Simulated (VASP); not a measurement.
# NbW (Pm) in VASP: further runs

The runs below take NbW through single point, with PBEsol.

All numbers are computed with VASP 6.6.1; they aren't measurements. Logs are shortened: lines on timing, memory, paths and dates and some standing lists are left out, and cuts for length are marked.

## 1. The cell of the first run

The structure is monoclinic, space group Pm (No. 6). The conventional cell has a = 2.790 Å, b = 4.598 Å, c = 2.790 Å, α = 90.00°, β = 109.14°, γ = 90.00°. Within 3.6 Å of Nb (site symmetry m) lie 8 W at 2.73 to 3.41 Å and 6 Nb at 2.79 to 3.23 Å. W (site symmetry m) has 8 Nb at 2.73 to 3.41 Å and 6 W at 2.79 to 3.23 Å within 3.6 Å.

## 2. Single point, PBEsol

INCAR reads:

```
PREC     = Accurate       # precision mode
ENCUT    = 500            # plane-wave cutoff, eV
EDIFF    = 1E-6           # SCF threshold, eV
ISMEAR   = 0              # smearing method
SIGMA    = 0.15           # smearing width, eV
LREAL    = False          # projectors in reciprocal space
LASPH    = True           # aspherical terms in the spheres
NELM     = 120            # most SCF steps
ALGO     = Normal         # electronic algorithm
ISIF     = 2              # what is computed and relaxed
LWAVE    = False          # write WAVECAR
LCHARG   = True           # write CHGCAR
GGA      = PS             # functional
LELF     = True           # ELF
LVHAR    = True         
NBANDS   = 20             # bands
GGA_COMPAT= False
```

KPOINTS reads:

```
Automatic mesh
0
Gamma
  18 18 10
```

POSCAR reads:

```
NbW
1.0
    1.6174292500     -2.2736268592      0.0000000000
    1.6174292500      2.2736268592      0.0000000000
    0.0000000000      0.0000000000      4.5984946638
Nb W
1 1
Direct
    0.1075175140      0.0000000000      0.0000000000
    0.5000000000      0.5000000000      0.5000000000
```

Potentials or basis: VASP PAW PBE potentials, release 64 (Nb_sv, W_sv).

On the command line:

```bash
cat potpaw_PBE.64/Nb_sv/POTCAR potpaw_PBE.64/W_sv/POTCAR > POTCAR
mpirun -np 1 vasp_std > vasp.out
```

OUTCAR:

```text
PREC = Accurate
   ENCUT = 500
   EDIFF = 1E-6
   ISMEAR = 0
   LREAL = False
   LASPH = True
   NELM = 120
   ISIF = 2
   GGA = PS

 ion  position               nearest neighbor table
   1  0.108  0.000  0.000-   2 2.73   2 2.73   2 2.92   2 2.92   2 3.07   2 3.07
   2  0.500  0.500  0.500-   1 2.73   1 2.73   1 2.92   1 2.92   1 3.07   1 3.07

  LATTYP: Found a base centered orthorhombic cell.
 ALAT       =     3.2348585000
 B/A-ratio  =     1.4057040573
 C/A-ratio  =     1.4215443006

  Lattice vectors:

 A1 = (   1.6174292500,  -2.2736268592,   0.0000000000)
 A2 = (   1.6174292500,   2.2736268592,   0.0000000000)
 A3 = (   0.0000000000,   0.0000000000,   4.5984946638)

Analysis of symmetry for initial positions (statically):
=====================================================================
 Subroutine PRICEL returns:
 Original cell was already a primitive cell.

 Routine SETGRP: Setting up the symmetry group for a
 base centered orthorhombic supercell.

 Subroutine GETGRP returns: Found  2 space group operations
 (whereof  2 operations were pure point group operations)
 out of a pool of  8 trial point group operations.

The static configuration has the point symmetry C_1h.

Analysis of symmetry for dynamics (positions and initial velocities):
=====================================================================
 Subroutine PRICEL returns:
 Original cell was already a primitive cell.

 Routine SETGRP: Setting up the symmetry group for a
 base centered orthorhombic supercell.

 Subroutine GETGRP returns: Found  2 space group operations
 (whereof  2 operations were pure point group operations)
 out of a pool of  8 trial point group operations.

The dynamic configuration has the point symmetry C_1h.

 Subroutine INISYM returns: Found  2 space group operations
 (whereof  2 operations are pure point group operations),
 and found     1 'primitive' translations

----------------------------------------------------------------------------------------

                                     Primitive cell

  volume of cell :      33.8213

  direct lattice vectors                    reciprocal lattice vectors
     1.617429250 -2.273626859  0.000000000     0.309132532 -0.219912954  0.000000000
     1.617429250  2.273626859  0.000000000     0.309132532  0.219912954  0.000000000
     0.000000000  0.000000000  4.598494664     0.000000000  0.000000000  0.217462468

  length of vectors
     2.790243085  2.790243085  4.598494664     0.379373998  0.379373998  0.217462468

  position of ions in fractional coordinates (direct lattice)
     0.107517514  0.000000000  0.000000000
     0.500000000  0.500000000  0.500000000

  ion indices of the primitive-cell ions
   primitive index   ion index
                 1           1
                 2           2

----------------------------------------------------------------------------------------

 KPOINTS: Automatic mesh

Automatic generation of k-mesh.
 Grid dimensions read from file:
 generate k-points for:   18   18   10

 Generating k-lattice:

  Cartesian coordinates                     Fractional coordinates (reciprocal lattice)
     0.017174030 -0.012217386  0.000000000     0.055555556  0.000000000  0.000000000
     0.017174030  0.012217386  0.000000000     0.000000000  0.055555556  0.000000000
     0.000000000  0.000000000  0.021746247     0.000000000  0.000000000  0.100000000

  Length of vectors
     0.021076333  0.021076333  0.021746247

  Shift w.r.t. Gamma in fractional coordinates (k-lattice)
     0.000000000  0.000000000  0.000000000

 Subroutine IBZKPT returns following result:
 ===========================================

 Found    984 irreducible k-points:

 Following reciprocal coordinates:
            Coordinates               Weight
  0.000000  0.000000  0.000000      1.000000
  0.055556 -0.000000  0.000000      2.000000
 -0.000000  0.055556  0.000000      2.000000
  0.111111 -0.000000  0.000000      2.000000
 -0.000000  0.111111  0.000000      2.000000
  0.166667 -0.000000  0.000000      2.000000
[... 16 lines left out ...]
  0.166667  0.055556  0.000000      2.000000
  0.055556  0.166667  0.000000      2.000000
 [... further k-points ...]
   k-points           NKPTS =    984   k-points in BZ     NKDIM =    984   number of bands    NBANDS=     20
   number of dos      NEDOS =    301   number of ions     NIONS =      2
   total plane-waves  NPLWV =  14400
   dimension x,y,z NGX =    20 NGY =   20 NGZ =   36
   dimension x,y,z NGXF=    40 NGYF=   40 NGZF=   72
   ions per type =               1   1
   NGX,Y,Z   is equivalent  to a cutoff of  11.92, 11.92, 13.01 a.u.
   NGXF,Y,Z  is equivalent  to a cutoff of  23.83, 23.83, 26.03 a.u.
 SYSTEM =  unknown system
   PREC   = accura    normal or accurate (medium, high low for compatibility)
   ISTART =      0    job   : 0-new  1-cont  2-samecut
   ICHARG =      2    charge: 1-file 2-atom 10-const
   ISPIN  =      1    spin polarized calculation?
   LNONCOLLINEAR =      F non collinear calculations
   LSORBIT =      F    spin-orbit coupling
   LASPH  =      T    aspherical Exc in radial PAW
   ENCUT  =  500.0 eV  36.75 Ry    6.06 a.u.   5.09  5.09  8.38*2*pi/ulx,y,z
   NELM   =    120;   NELMIN=  2; NELMDL= -5     # of ELM steps
   EDIFF  = 0.1E-05   stopping-criterion for ELM
   LREAL  =      F    real-space projection
   EDIFFG = 0.1E-04   stopping-criterion for IOM
   NSW    =      0    number of steps for IOM
   IBRION =     -1    ionic relax: 0-MD 1-quasi-New 2-CG
   NFREE  =      0    steps in history (QN), initial steepest desc. (CG)
   ISIF   =      2    stress and relaxation
   ISYM   =      2    0-nonsym 1-usesym 2-fastsym
   POTIM  = 0.5000    time-step for ionic-motion
   TEBEG  =    0.0;   TEEND  =   0.0 temperature during run
   PSTRESS=    0.0 pullay stress
   NELECT =      27.0000    total number of electrons
   NUPDOWN=      -1.0000    fix difference up-down
   EMIN   =  10.00;   EMAX   =-10.00  energy-range for DOS
   EFERMI =   0.00;   METHOD = LEGACY
   ISMEAR =     0;   SIGMA  =   0.15  broadening in eV -4-tet -1-fermi 0-gaus
   EFERMI_NEDOS =   21; number of points for ismear=-14 and -15
   IALGO  =     38    algorithm
   IMIX   =      4    mixing-type and parameters
     AMIX     =   0.40;   BMIX     =  1.00
     AMIX_MAG =   1.60;   BMIX_MAG =  1.00
  volume/ion in A,a.u.               =      16.91       114.12
  Fermi-wavevector in a.u.,A,eV,Ry     =   1.518679  2.869887 31.380291  2.306386
  Thomas-Fermi vector in A             =   2.627767
   LORBIT       =      0    0 simple, 1 ext, 2 COOP (PROOUT), +10 PAW based schemes
   GGA     = PS    functional components
   LHFCALC =     F    Hartree Fock is set to
   AEXX    =    0.0000 exact exchange contribution
   IVDW    =     0    specifies the selected vdW correction
   LEPSILON=     F    determine dielectric tensor
   LRPA    =     F    only Hartree local field effects (RPA)
 non-spin polarized calculation
 Gauss-broadening in eV      SIGMA  =   0.15
  energy-cutoff  :      500.00
  volume of cell :       33.82
 maximum number of plane-waves:       876
   NGX = 11   NGY = 11   NGZ = 17

 number of electron      26.9999997 magnetization

 Free energy of the ion-electron system (eV)
  ---------------------------------------------------
  ext. energy  EPLUGINS =         0.00000000
  ---------------------------------------------------
  free energy    TOTEN  =       -24.59450783 eV

  energy without entropy =      -24.57740613  energy(sigma->0) =      -24.58595698

 E-fermi :  10.9380     XC(G=0): -13.1714

 val. band max:       10.9358059428   @ k =  -0.0556   0.0556   0.0000
 cond. band min:      10.9382600256   @ k =   0.1111   0.0556   0.2000
 fundamental gap:      0.0024540828
 Fermi energy:        10.9379601312

 k-point     1 :       0.0000    0.0000    0.0000
  band No.  band energies     occupation
      1     -62.5705      2.00000
      2     -43.2885      2.00000
      3     -26.8590      2.00000
      4     -26.4740      2.00000
      5     -26.2691      2.00000
      6     -19.3733      2.00000
[... 12 lines left out ...]
     19      14.9119      0.00000
     20      16.9018      0.00000

 k-point     2 :       0.0556   -0.0000    0.0000
  band No.  band energies     occupation
      1     -62.5688      2.00000
      2     -43.2837      2.00000
      3     -26.8550      2.00000
      4     -26.4865      2.00000
      5     -26.2823      2.00000
      6     -19.3705      2.00000
[... 12 lines left out ...]
     19      15.1224      0.00000
     20      17.0648      0.00000

 k-point     3 :      -0.0000    0.0556    0.0000
  band No.  band energies     occupation
      1     -62.5688      2.00000
      2     -43.2837      2.00000
      3     -26.8549      2.00000
      4     -26.4859      2.00000
      5     -26.2829      2.00000
      6     -19.3709      2.00000
[... 12 lines left out ...]
     19      15.0295      0.00000
     20      17.1513      0.00000

 k-point     4 :       0.1111   -0.0000    0.0000
  band No.  band energies     occupation
      1     -62.5642      2.00000
      2     -43.2697      2.00000
      3     -26.8437      2.00000
      4     -26.5304      2.00000
      5     -26.3121      2.00000
      6     -19.3626      2.00000
[... 12 lines left out ...]
     19      15.4038      0.00000
     20      17.6110      0.00000

 k-point     5 :      -0.0000    0.1111    0.0000
  band No.  band energies     occupation
      1     -62.5642      2.00000
      2     -43.2697      2.00000
      3     -26.8431      2.00000
      4     -26.5282      2.00000
      5     -26.3145      2.00000
      6     -19.3639      2.00000
[... 12 lines left out ...]
     19      15.2097      0.00000
     20      17.8330      0.00000
[... 353 lines left out ...]
      6     -19.3624      2.00000
[... 12 lines left out ...]
     19      15.1122      0.00000
     20      18.3136      0.00000

 k-point    22 :       0.0556    0.1111    0.0000
  band No.  band energies     occupation
      1     -62.5619      2.00000
      2     -43.2623      2.00000
      3     -26.8354      2.00000
      4     -26.5532      2.00000
      5     -26.3319      2.00000
      6     -19.3634      2.00000
[... 12 lines left out ...]
     19      15.0904      0.00000
     20      18.4094      0.00000

 k-point    23 :       0.1667    0.0556    0.0000
  band No.  band energies     occupation
      1     -62.5547      2.00000
      2     -43.2400      2.00000
      3     -26.8174      2.00000
      4     -26.6375      2.00000
      5     -26.3637      2.00000
      6     -19.3508      2.00000
[... 12 lines left out ...]
     19      15.1797      0.00000
     20      19.2106      0.00000

 k-point    24 :       0.0556    0.1667    0.0000
  band No.  band energies     occupation
      1     -62.5547      2.00000
      2     -43.2400      2.00000
      3     -26.8162      2.00000
      4     -26.6343      2.00000
      5     -26.3673      2.00000
      6     -19.3534      2.00000
[... 12 lines left out ...]
     19      15.2014      0.00000
     20      19.3754      0.00000

 [... further k-points ...]

------------------------ aborting loop because EDIFF is reached ----------------------------------------

  FORCE on cell =-STRESS in cart. coord.  units (eV):
  Direction    XX          YY          ZZ          XY          YZ          ZX
  --------------------------------------------------------------------------------------
  -------------------------------------------------------------------------------------
  Total       -1.1434725     -1.7195272      0.0135541      0.2905906      0.0000000      0.0000000
  in kB      -54.1684159    -81.4571975      0.6420820     13.7658161      0.0000000      0.0000000
  external PRESSURE =     -44.9945105 kB  Pullay stress =       0.0000000 kB

 VOLUME and BASIS-vectors are now :
 -----------------------------------------------------------------------------
  energy-cutoff  :      500.00
  volume of cell :       33.82
      direct lattice vectors                 reciprocal lattice vectors
     1.617429250 -2.273626859  0.000000000     0.309132532 -0.219912954  0.000000000
     1.617429250  2.273626859  0.000000000     0.309132532  0.219912954  0.000000000
     0.000000000  0.000000000  4.598494664     0.000000000  0.000000000  0.217462468

 POSITION                                       TOTAL-FORCE (eV/Angst)
 -----------------------------------------------------------------------------------
      0.17390     -0.24445      0.00000        -1.023490      1.201360      0.000000
      1.61743      0.00000      2.29925         1.023490     -1.201360      0.000000
 -----------------------------------------------------------------------------------
    total drift:                               -0.000688      0.000124     -0.000000

  FREE ENERGIE OF THE ION-ELECTRON SYSTEM (eV)
  ---------------------------------------------------
  free  energy   TOTEN  =       -24.5945078336 eV

  energy  without entropy=      -24.5774061285  energy(sigma->0) =      -24.58595698
```

Wall time 13 min (1 thread of Oxide Virtual Turin-like, shared host); peak memory 0.64 GiB.

Results:

```
Free energy            : -24.5945 eV
Pressure               : -4.5 GPa
Largest force          : 1.578 eV/Å
Band gap on the k mesh : zero (an odd number of electrons rules out a gap without spin polarisation)
```

Forces on the atoms (eV/Å):
```
Nb  -1.023  1.201  0.000
W    1.023 -1.201  0.000
```

Levels at points of the mesh, in eV from the Fermi level:
```csv
k point,band 12,band 13,band 14,band 15,band 16,band 17
"(0.00, 0.00, 0.00)",-0.44,-0.03,0.10,1.71,2.58,2.77
"(0.50, 0.00, 0.00)",-1.06,-0.97,-0.64,1.69,3.33,3.74
"(0.00, 0.50, 0.00)",-1.94,-1.35,-0.47,1.59,3.26,4.14
"(0.50, 0.50, 0.00)",-2.18,1.58,2.54,3.18,5.04,5.68
"(0.00, 0.00, 0.50)",-1.20,-1.06,-0.64,1.92,2.23,2.36
"(0.50, 0.00, 0.50)",-2.15,1.26,1.98,2.84,2.86,3.75
"(0.00, 0.50, 0.50)",-2.08,1.38,2.15,2.64,2.89,3.54
"(0.50, 0.50, 0.50)",-2.38,-0.05,0.13,1.57,2.15,5.85
```

Caveat: the cell differs from its parent crystal (all Nb atoms moved -0.300 Å, as atom 1 towards its neighbour atom 1 (Nb) at 2.790 Å); the stress differs along the axes, from -8 to 0 GPa; the PAW data sets were made with another functional, which shifts forces and pressure a little; spin-orbit coupling is left out, which moves the levels of the heavy elements.

## 3. Single point, PBEsol

INCAR reads:

```
SYSTEM = NbW
ALGO = Normal
EDIFF = 1E-6
ENCUT = 500
GGA = PS
GGA_COMPAT = .FALSE.
ISIF = 2
ISMEAR = 0
LASPH = .TRUE.
LCHARG = .FALSE.
LREAL = .FALSE.
LWAVE = .FALSE.
NBANDS = 20
NELM = 120
PREC = Accurate
SIGMA = 0.15
```

KPOINTS reads:

```
k-points
0
G
  18 18 10
  0 0 0
```

POSCAR, as its differences from that of step 2:

```diff
@@ -8,3 +8,3 @@
 Direct
-    0.1075175140      0.0000000000      0.0000000000
+   -0.0806381355      0.0000000000      0.0000000000
     0.5000000000      0.5000000000      0.5000000000
```

Potentials or basis: VASP PAW PBE potentials, release 64 (Nb_sv, W_sv).

On the command line:

```bash
cat potpaw_PBE.64/Nb_sv/POTCAR potpaw_PBE.64/W_sv/POTCAR > POTCAR
mpirun -np 1 vasp_std > vasp.out
```

It took 9.9 min on 1 thread of Oxide Virtual Turin-like, shared host; peak memory 0.63 GiB.

The run converged. Its results:

```
Free energy            : -24.7021 eV
Pressure               : -5.4 GPa
Largest force          : 1.286 eV/Å
Band gap on the k mesh : zero (an odd number of electrons rules out a gap without spin polarisation)
```

Forces on the atoms (eV/Å):
```
Nb   0.830 -0.983  0.000
W   -0.830  0.983  0.000
```

Stress tensor (GPa, compression positive):
```
-6.10  0.80  0.00
 0.80 -7.45  0.00
 0.00  0.00 -2.73
```

Levels at points of the mesh, in eV from the Fermi level:
| k point | band 10 | band 11 | band 12 | band 13 | band 14 | band 15 | band 16 | band 17 | band 18 | band 19 |
| --- | --- | --- | --- | --- | --- | --- | --- | --- | --- | --- |
| (0.00, 0.00, 0.00) | -4.50 | -2.37 | -0.30 | -0.06 | 0.05 | 1.73 | 2.67 | 2.84 | 3.30 | 4.03 |
| (0.50, 0.00, 0.00) | -2.90 | -2.79 | -1.23 | -1.06 | -0.73 | 1.93 | 3.39 | 3.53 | 4.28 | 7.32 |
| (0.00, 0.50, 0.00) | -2.83 | -2.24 | -1.91 | -1.27 | -0.59 | 1.82 | 3.33 | 3.82 | 4.40 | 7.41 |
| (0.50, 0.50, 0.00) | -4.44 | -4.37 | -2.22 | 1.70 | 2.72 | 3.43 | 5.28 | 5.70 | 5.89 | 6.64 |
| (0.00, 0.00, 0.50) | -4.40 | -1.85 | -1.11 | -1.01 | -0.57 | 2.04 | 2.28 | 2.40 | 2.93 | 3.54 |
| (0.50, 0.00, 0.50) | -4.35 | -2.50 | -2.11 | 1.34 | 2.08 | 2.89 | 2.90 | 3.77 | 4.12 | 6.39 |
| (0.00, 0.50, 0.50) | -4.38 | -2.49 | -2.07 | 1.41 | 2.18 | 2.77 | 2.92 | 3.64 | 4.07 | 6.31 |
| (0.50, 0.50, 0.50) | -3.41 | -2.47 | -2.33 | 0.00 | 0.23 | 1.35 | 2.00 | 5.87 | 6.48 | 7.26 |

Caveat: the cell differs from its parent crystal (all Nb atoms moved +0.225 Å, as atom 1 towards its neighbour atom 1 (Nb) at 2.790 Å); the cell stands under tension; the PAW data sets were made with another functional, which shifts forces and pressure a little; spin-orbit coupling is left out, which moves the levels of the heavy elements.
